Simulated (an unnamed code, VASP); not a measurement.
## MnSb in two plane-wave programs

Aim: how closely do two programs agree when they are given the same cell, functional and k mesh?

Main program and level: unnamed code; plane waves, with VASP 6.6.1 beside it; relaxation of cell and atoms at r2SCAN.

## (1) The starting structure

Symmetry: P6_3/mmc, No. 194, hexagonal system. Conventional cell: a = 4.120 Å, b = 4.120 Å, c = 5.795 Å, α = 90.00°, β = 90.00°, γ = 120.00°. Mn has 6 Sb at 2.79 Å and 2 Mn at 2.90 Å nearest. Nearest to Sb lie 6 Mn at 2.79 Å. Farther neighbours are not listed.

## (2) the unnamed code: relaxation of cell and atoms, r2SCAN

The unnamed code runs on its default PAW (the set named soft_2) files.

The relaxed volume is the usual yardstick between codes: its relative difference is about their pressure difference at one cell divided by the bulk modulus.

input.yaml reads:

```yaml
crystal:
  lattice:
    - [4.12, 0.0, 0.0]
    - [-2.06, 3.5680246636, 0.0]
    - [0.0, 0.0, 5.795]
  atoms:
    - { symbol: Mn, position: [0.0, 0.0, 0.0], spin: 4.0 }
    - { symbol: Mn, position: [0.0, 0.0, 0.5], spin: 4.0 }
    - { symbol: Sb, position: [0.3333333333, 0.6666666667, 0.25] }
    - { symbol: Sb, position: [0.6666666667, 0.3333333333, 0.75] }
hamiltonian:
  xc: r2scan
  pseudopotentials: { kind: paw }
magnetization:
  spin_polarized: true
kpoints:
  mp_grid: { grid: [6, 6, 4] }
scf:
  occupations: { method: fermi_dirac, width: 0.05 }
relax:
  f_tol: 0.01
  max_steps: 60
  cell: { stress_tol: 0.05 }
output:
  forces: true
  stress: true
```

Command:

```
$ dft run input.yaml --threads 4 --pin off --max-ram 9216MiB --backend cpu --events-out ev --progress --plain --runs-dir out
```

Numbers of over 12 decimals in the logs are rounded to 6 here.

Log:

```text
Engine: dft, x86_64-unknown-linux-gnu
Pseudopotentials: kind: paw
Pseudopotential: Mn, paw, valence charge 15, recommended cutoff 500 eV (meta_gga), Mn.paw
Pseudopotential: Sb, paw, valence charge 15, recommended cutoff 500 eV (meta_gga), Sb.paw
Functional definition: r2SCAN
  parameter k0 = 0.174
  parameter k1 = 0.065
  parameter a1 = 4.9479
  exchange = r2scan_x(k0 = k0, k1 = k1, a1 = a1)
  correlation = r2scan_c
Crystal: 4 atoms, lattice volume = 85.188 Å³
Basis set: ecut = 500 eV, 2151 PW (Γ), exchange–correlation on 128×128×180 points (64 copies of the dense FFT grid, shifted against one another)
Bands: 41, of which v1, the nominal top of the filled ones, is band 30 counted from 1 (29 counted from 0)
Symmetry: 24 space group operations
Space group: P63/mmc (ITA 194), of the structure as read, at distance tolerance 4.4e-5 Å
Magnetic group: BNS 194.263 (UNI 1493), of the structure as read, at distance tolerance 4.4e-5 Å
k-points: 21 of 144
Non-local potential: Mn, projectors of the file, l = 0: 3, l = 1: 2, l = 2: 3, l = 3: 1
Non-local potential: Sb, projectors of the file, l = 0: 2, l = 1: 2, l = 2: 2, l = 3: 2
PAW form: soft (Blöchl's): semilocal exchange-correlation on the pseudo side does not see the compensation charge
PAW frozen core: Mn, regenerated for the run's functional (the file was generated under x = pbe(κ = 0.804, μ = 0.219515), c = pbe(β = 0.066725))
PAW frozen core: Sb, regenerated for the run's functional (the file was generated under x = pbe(κ = 0.804, μ = 0.219515), c = pbe(β = 0.066725))
PAW one-centre angular grid: Mn, 590 points (default); XC on 160 Gauss nodes
PAW one-centre angular grid: Sb, 590 points (default); XC on 160 Gauss nodes
Initial density: superposition of atomic densities (chi_scale 0.1, normalization cell)
Starting moments: Σ|m| = 8 μB on 2 of 4 sites
Initial wavefunctions: pseudopotential atomic-orbital guess
Functional: x = r2scan, c = r2scan; τ floored in thin density (d = 2e-4 eV/Å³)
iter 1 solved again at ethr=6.20e-4 eV; its pass at ethr=3.10e-3 eV (dr2=3.72e-1 eV) is discarded
SCF iter   1: F=—  HF=-20805.877147 eV  |F-HF|=—  |Δ(HF+E_count)|=         —  Δρ=1.83e-2 (↑1.83e-2 ↓1.66e-2)  dr2=4.04e-1  dr2_τ=7.81e-3  dr2_m=1.39e-1  M=7.487 μB ∫|m|=8.335 μB  β_m=1.00  ethr=6.20e-4  ⟨swp⟩=3.0  Hψ=10049  notcnv=0
Mixer restart at iter 1: flushing history
eigensolver tolerance schedule calibrated: the retry pair's looser diagonalisation under-reported the residual by θ = 0.08 (0.11/decade); ethr = c·dr2/N_el runs at the constant in force after the calibration composes with the one it found (an armed cap, an earlier calibration), c = 7.7e-2
preconditioner: auto → Kerker (q_TF=auto, 2.573 Å⁻¹)  [metal: Δε(μ)=0.052 eV  Ē_g=8.225 eV  σ=0.050 eV  W_gap=0.25  n_scr=22 (ndim 8)  ℏωp=19.7 eV  f_vac=0.000  D(μ)=2.30/eV (n_scr^D=22)]
spin=Collinear: Kerker preconditioning applied to the charge; magnetization (m = ρ↑ − ρ↓) channel mixes plain (no charge-response kernel on spin).
SCF iter   2: F=—  HF=-20806.444371 eV  |F-HF|=—  |Δ(HF+E_count)|=   5.67e-1  Δρ=1.02e-2 (↑1.01e-2 ↓1.02e-2)  dr2=3.42e-1  dr2_τ=1.94e-3  dr2_m=5.24e-3  M=7.354 μB ∫|m|=8.516 μB  β_m=1.00  ethr=5.20e-4  ⟨swp⟩=3.2  Hψ=3519  notcnv=0  defer=89  κ⁻¹=1.0e0(r=1)
SCF iter   3: F=—  HF=-20806.847739 eV  |F-HF|=—  |Δ(HF+E_count)|=   4.03e-1  Δρ=8.48e-3 (↑7.74e-3 ↓8.48e-3)  dr2=2.82e-1  dr2_τ=1.07e-3  dr2_m=2.35e-4  M=7.309 μB ∫|m|=8.551 μB  β_m=1.00  ethr=4.40e-4  ⟨swp⟩=2.0  Hψ=2351  notcnv=0  defer=131  κ⁻¹=4.8e-2(r=2)
SCF iter   4: F=—  HF=-20807.181564 eV  |F-HF|=—  |Δ(HF+E_count)|=         —  Δρ=3.37e-3 (↑3.37e-3 ↓3.34e-3)  dr2=6.96e-2  dr2_τ=2.12e-4  dr2_m=1.42e-3  M=7.249 μB ∫|m|=8.458 μB  β_m=1.00  ethr=3.63e-4  ⟨swp⟩=3.0  Hψ=3602  notcnv=0  defer=126
Mixer restart at iter 4: flushing history
SCF iter   5: F=—  HF=-20807.177435 eV  |F-HF|=—  |Δ(HF+E_count)|=   4.13e-3  Δρ=2.54e-3 (↑2.54e-3 ↓2.42e-3)  dr2=4.56e-2  dr2_τ=9.33e-5  dr2_m=2.65e-5  M=7.252 μB ∫|m|=8.457 μB  β_m=1.00  ethr=8.96e-5  ⟨swp⟩=2.0  Hψ=2268  notcnv=0  defer=122  κ⁻¹=1.0e0(r=1)
SCF iter   6: F=—  HF=-20807.178017 eV  |F-HF|=—  |Δ(HF+E_count)|=   5.83e-4  Δρ=1.52e-3 (↑1.25e-3 ↓1.52e-3)  dr2=7.26e-3  dr2_τ=4.74e-5  dr2_m=7.47e-5  M=7.271 μB ∫|m|=8.471 μB  β_m=1.00  ethr=5.87e-5  ⟨swp⟩=2.0  Hψ=2575  notcnv=0  defer=122  κ⁻¹=3.4e-2(r=2)
SCF iter   7: F=—  HF=-20807.180340 eV  |F-HF|=—  |Δ(HF+E_count)|=   2.32e-3  Δρ=1.34e-3 (↑9.16e-4 ↓1.34e-3)  dr2=4.17e-3  dr2_τ=4.14e-5  dr2_m=5.73e-5  M=7.282 μB ∫|m|=8.487 μB  β_m=1.00  ethr=9.34e-6  ⟨swp⟩=2.6  Hψ=2806  notcnv=0  defer=122  κ⁻¹=8.1e-3(r=3)
SCF iter   8: F=—  HF=-20807.183105 eV  |F-HF|=—  |Δ(HF+E_count)|=   2.76e-3  Δρ=4.54e-4 (↑4.54e-4 ↓3.77e-4)  dr2=7.39e-4  dr2_τ=2.01e-6  dr2_m=2.99e-5  M=7.299 μB ∫|m|=8.515 μB  β_m=1.00  ethr=5.37e-6  ⟨swp⟩=2.0  Hψ=2687  notcnv=0  defer=122  κ⁻¹=1.2e-3(r=4)
SCF iter   9: F=—  HF=-20807.183328 eV  |F-HF|=—  |Δ(HF+E_count)|=   2.23e-4  Δρ=3.02e-4 (↑2.86e-4 ↓3.02e-4)  dr2=3.41e-4  dr2_τ=2.99e-6  dr2_m=1.48e-6  M=7.301 μB ∫|m|=8.510 μB  β_m=1.00  ethr=9.51e-7  ⟨swp⟩=2.0  Hψ=2613  notcnv=0  defer=122  κ⁻¹=4.2e-4(r=5)
SCF iter  10: F=—  HF=-20807.183402 eV  |F-HF|=—  |Δ(HF+E_count)|=   7.44e-5  Δρ=1.60e-4 (↑1.60e-4 ↓1.09e-4)  dr2=3.82e-5  dr2_τ=2.94e-7  dr2_m=4.34e-6  M=7.301 μB ∫|m|=8.507 μB  β_m=1.00  ethr=4.38e-7  ⟨swp⟩=2.5  Hψ=3000  notcnv=0  defer=122  κ⁻¹=9.3e-5(r=6)
SCF iter  11: F=—  HF=-20807.183447 eV  |F-HF|=—  |Δ(HF+E_count)|=   4.46e-5  Δρ=4.72e-5 (↑4.17e-5 ↓4.72e-5)  dr2=4.74e-6  dr2_τ=3.03e-8  dr2_m=1.61e-7  M=7.300 μB ∫|m|=8.508 μB  β_m=1.00  ethr=4.91e-8  ⟨swp⟩=2.0  Hψ=2306  notcnv=0  defer=122  κ⁻¹=6.7e-5(r=7)
SCF iter  12: F=—  HF=-20807.183447 eV  |F-HF|=—  |Δ(HF+E_count)|=   4.64e-7  Δρ=2.89e-5 (↑2.68e-5 ↓2.89e-5)  dr2=1.78e-6  dr2_τ=1.35e-8  dr2_m=5.06e-8  M=7.300 μB ∫|m|=8.508 μB  β_m=1.00  ethr=6.10e-9  ⟨swp⟩=2.0  Hψ=2800  notcnv=0  defer=122  κ⁻¹=1.0e-5(r=8)
SCF iter  13: F=—  HF=-20807.183448 eV  |F-HF|=—  |Δ(HF+E_count)|=   8.81e-7  Δρ=1.60e-5 (↑1.60e-5 ↓1.32e-5)  dr2=4.98e-7  dr2_τ=5.31e-9  dr2_m=9.21e-9  M=7.300 μB ∫|m|=8.507 μB  β_m=1.00  ethr=2.29e-9  ⟨swp⟩=2.0  Hψ=2984  notcnv=0  defer=122  κ⁻¹=2.1e-6(r=8)
SCF iter  14: F=—  HF=-20807.183448 eV  |F-HF|=—  |Δ(HF+E_count)|=   3.48e-7  Δρ=8.43e-6 (↑8.43e-6 ↓6.68e-6)  dr2=1.29e-7  dr2_τ=1.15e-9  dr2_m=5.13e-9  M=7.300 μB ∫|m|=8.507 μB  β_m=1.00  ethr=6.41e-10  ⟨swp⟩=2.0  Hψ=2595  notcnv=0  defer=122  κ⁻¹=9.5e-6(r=8)
SCF iter  15: F=-20807.183448 eV  HF=-20807.183448 eV  |F-HF|=6.86e-8  |Δ(HF+E_count)|=   6.67e-8  Δρ=2.92e-6 (↑2.92e-6 ↓2.64e-6)  dr2=1.59e-8  dr2_τ=9.41e-11  dr2_m=5.90e-10  M=7.300 μB ∫|m|=8.507 μB  ethr=1.29e-10  ⟨swp⟩=2.2  Hψ=6152  notcnv=0
SCF 1 converged in 15 iterations: F = -20807.183448 eV  dr2 = 1.59e-8
  greatest PAW one-centre occupation: 1.004 electrons in one spin orbital (limit 2), on the Mn atom at site 1 (counted from 0), in its partial waves of l = 1
relax step   1: F+E_penalty+E_count = -20807.18344847 eV  Δ(F+E_penalty+E_count) = +0.000e0 eV  max|allowed force component| = 1.850e-17 eV/Å  Δτ_max = 0.0000 Å  P = +0.396 GPa  Ω = 85.188 Å³  (15 SCF iters, dr2 threshold 1.00e-7 eV, accepted)
[...]
relax step   2: F+E_penalty+E_count = -20807.18612571 eV  Δ(F+E_penalty+E_count) = -2.677e-3 eV  max|allowed force component| = 9.252e-18 eV/Å  Δτ_max = 0.0000 Å  P = -0.335 GPa  Ω = 85.996 Å³  energy of the carried Pulay correction = -2.845e-4 eV  (11 SCF iters, dr2 threshold 4.00e-7 eV, accepted)
[...]
relax step   3: F+E_penalty+E_count = -20807.18681609 eV  Δ(F+E_penalty+E_count) = -6.904e-4 eV  max|allowed force component| = 1.850e-17 eV/Å  Δτ_max = 0.0000 Å  P = -0.009 GPa  Ω = 85.599 Å³  energy of the carried Pulay correction = -1.531e-4 eV  (10 SCF iters, dr2 threshold 4.00e-7 eV, accepted)
[...]
relax step   4: F+E_penalty+E_count = -20807.18700141 eV  Δ(F+E_penalty+E_count) = -1.853e-4 eV  max|allowed force component| = 2.776e-17 eV/Å  Δτ_max = 0.0000 Å  P = -0.007 GPa  Ω = 85.599 Å³  stress off target by 1.23e-2 GPa  SCF on the basis re-selected at this cell (its energy is not comparable with the rows above)  (12 SCF iters)
basis re-selected at this cell: Δ(F+E_penalty+E_count) = -1.853e-4 eV, ΔP = +0.002 GPa vs the last step (what re-selecting the basis moved, of the pressure what is left beyond the Pulay correction that the steps carried, after the strain that the cell walked since its last selection, with what the two solves' SCF thresholds leave and, on support functions, any second-order correction that the steps lacked; it is no m [...]
an SCF from antiferromagnetic starting moments (-4.00, 4.00, 0.00, 0.00 Bohr magnetons, atom by atom) was not made, so that it is not known whether that order lies lower: the deck asks for what bars it, or types moments that do (magnetization.spin_polarized, in the input reference, names some of the keys), or the run goes by scf.lower_state_search: light, the default, which as a rule tries one only behind a close tha [...]
SCF converged after 12 iterations
Stability not checked: this state was not tested for a lower state beside it, because the mixer in use, unlike msr1, does not test its closes by its own steps (another_mixer; see scf.mixing.algorithm and scf.lower_state_search)
Magnetization: 7.3004 μB (33.6502 up, 26.3498 down)
Absolute magnetization: 8.5302 μB (∫|ρ↑−ρ↓|, with the PAW one-centre terms)
Spin contamination: 0.5235 ħ² per cell (⟨S²⟩ above its minimum at these occupations)
Per-site moments (μB) at R_I (Å): [(3.825845, 1.151868), (3.825845, 1.151868), (-0.173738, 1.151868), (-0.173738, 1.151868)]
Free energy (F): -20807.187001 eV
Harris-Foulkes:  -20807.187001 eV  (|F-HF|=0.00e0)
Internal energy: -20807.176296 eV  (E = F + TS)
E sigma→0 (E₀):  -20807.181649 eV
Entropy (-TS):   -0.010706 eV (-2.676 meV/atom)
Fermi energy:    12.330763 eV
--- Per-component energies (eV) ---
  E_band       = -891.520763
  E_kinetic    = 1017.601771
  E_local      = -7392.026600  (includes V_loc(G=0)·N_el)
  E_nonlocal   = 1229.508804
  E_hartree    = 3203.136040
  E_xc         = -471.227270
  E_vxc        = -523.850774  (∫ρ·V_xc dr)
  E_paw        = -11837.901992  (= ΣΔE_a)
  E_vpaw       = -1664.504171  (= ΣTr[D̂ρ^β])
  E_aug_tail   = -0.000010  (compensation charges beyond the density's cutoff)
  E_vtau       = 35.478233  (kinetic-family band-sum trace: ∫τ·v_τ [+ j·A + Jᵃ·Aᵃ] dr)
  E_ewald      = -6556.713026
  E_core_change = 0.445988  (= ΣΔE_core)
  E_smearing   = -0.010706  (= −TS)
  E_closure    = -0.000000  (closes the sum)
  Σ components = -20807.187001   (vs F -20807.187001, Δ=0.00e0)
--- Forces (eV/Å), atoms counted from 1 ---
  atom   1  Mn     0.00000000     0.00000000     0.00000000
  atom   2  Mn     0.00000000     0.00000000     0.00000000
  atom   3  Sb    -0.00000000     0.00000000    -0.00000000
  atom   4  Sb    -0.00000000    -0.00000000     0.00000000
  max |Σ_I F_I| component: 3.24e-17 eV/Å
--- Stress (GPa, compression-positive) ---
       -0.004383      -0.000000      -0.000000
        0.000000      -0.004383      -0.000000
       -0.000000      -0.000000      -0.012263
  P = ⅓ Tr σ = -0.0070 GPa (-0.070 kbar)
--- Relaxed structure (3 steps of the walk, 3 accepted, 1 SCFs on fresh bases) ---
  F+E_penalty+E_count = -20807.18700141 eV   max|allowed force component| = 2.776e-17 eV/Å   (the final SCF, on the basis selected at the relaxed cell)
  cell:  # Å, volume = 85.5991 Å³
    - [4.147606, 0.0, 0.0]
    - [-2.073803, 3.591932, 0.0]
    - [0.0, 0.0, 5.745711]
  atoms:
    - { symbol: Mn, position: [0, 0, 0.0] }
    - { symbol: Mn, position: [0, 0, 0.5] }
    - { symbol: Sb, position: [0.333333, 0.666667, 0.25] }
    - { symbol: Sb, position: [0.666667, 0.333333, 0.750000] }
```

Run time: 12 s. Hardware: 4 threads of Intel Xeon 6975P-C (Granite Rapids), shared host; peak memory 0.79 GiB.

[end of part 1 of 2]

[Lines on the potential files, build, host, timing and source positions are cut from VASP's logs without a mark.]

[Logs are printed without paths, hosts, clocks, repeated set-up lines and the standing remarks that a program may print on its own settings, such as how far it seeks lower states.]

[Hosts, paths, dates, database ids (printed as entryN), source tags and the programs' standing remarks are cut or masked in the printed files.]
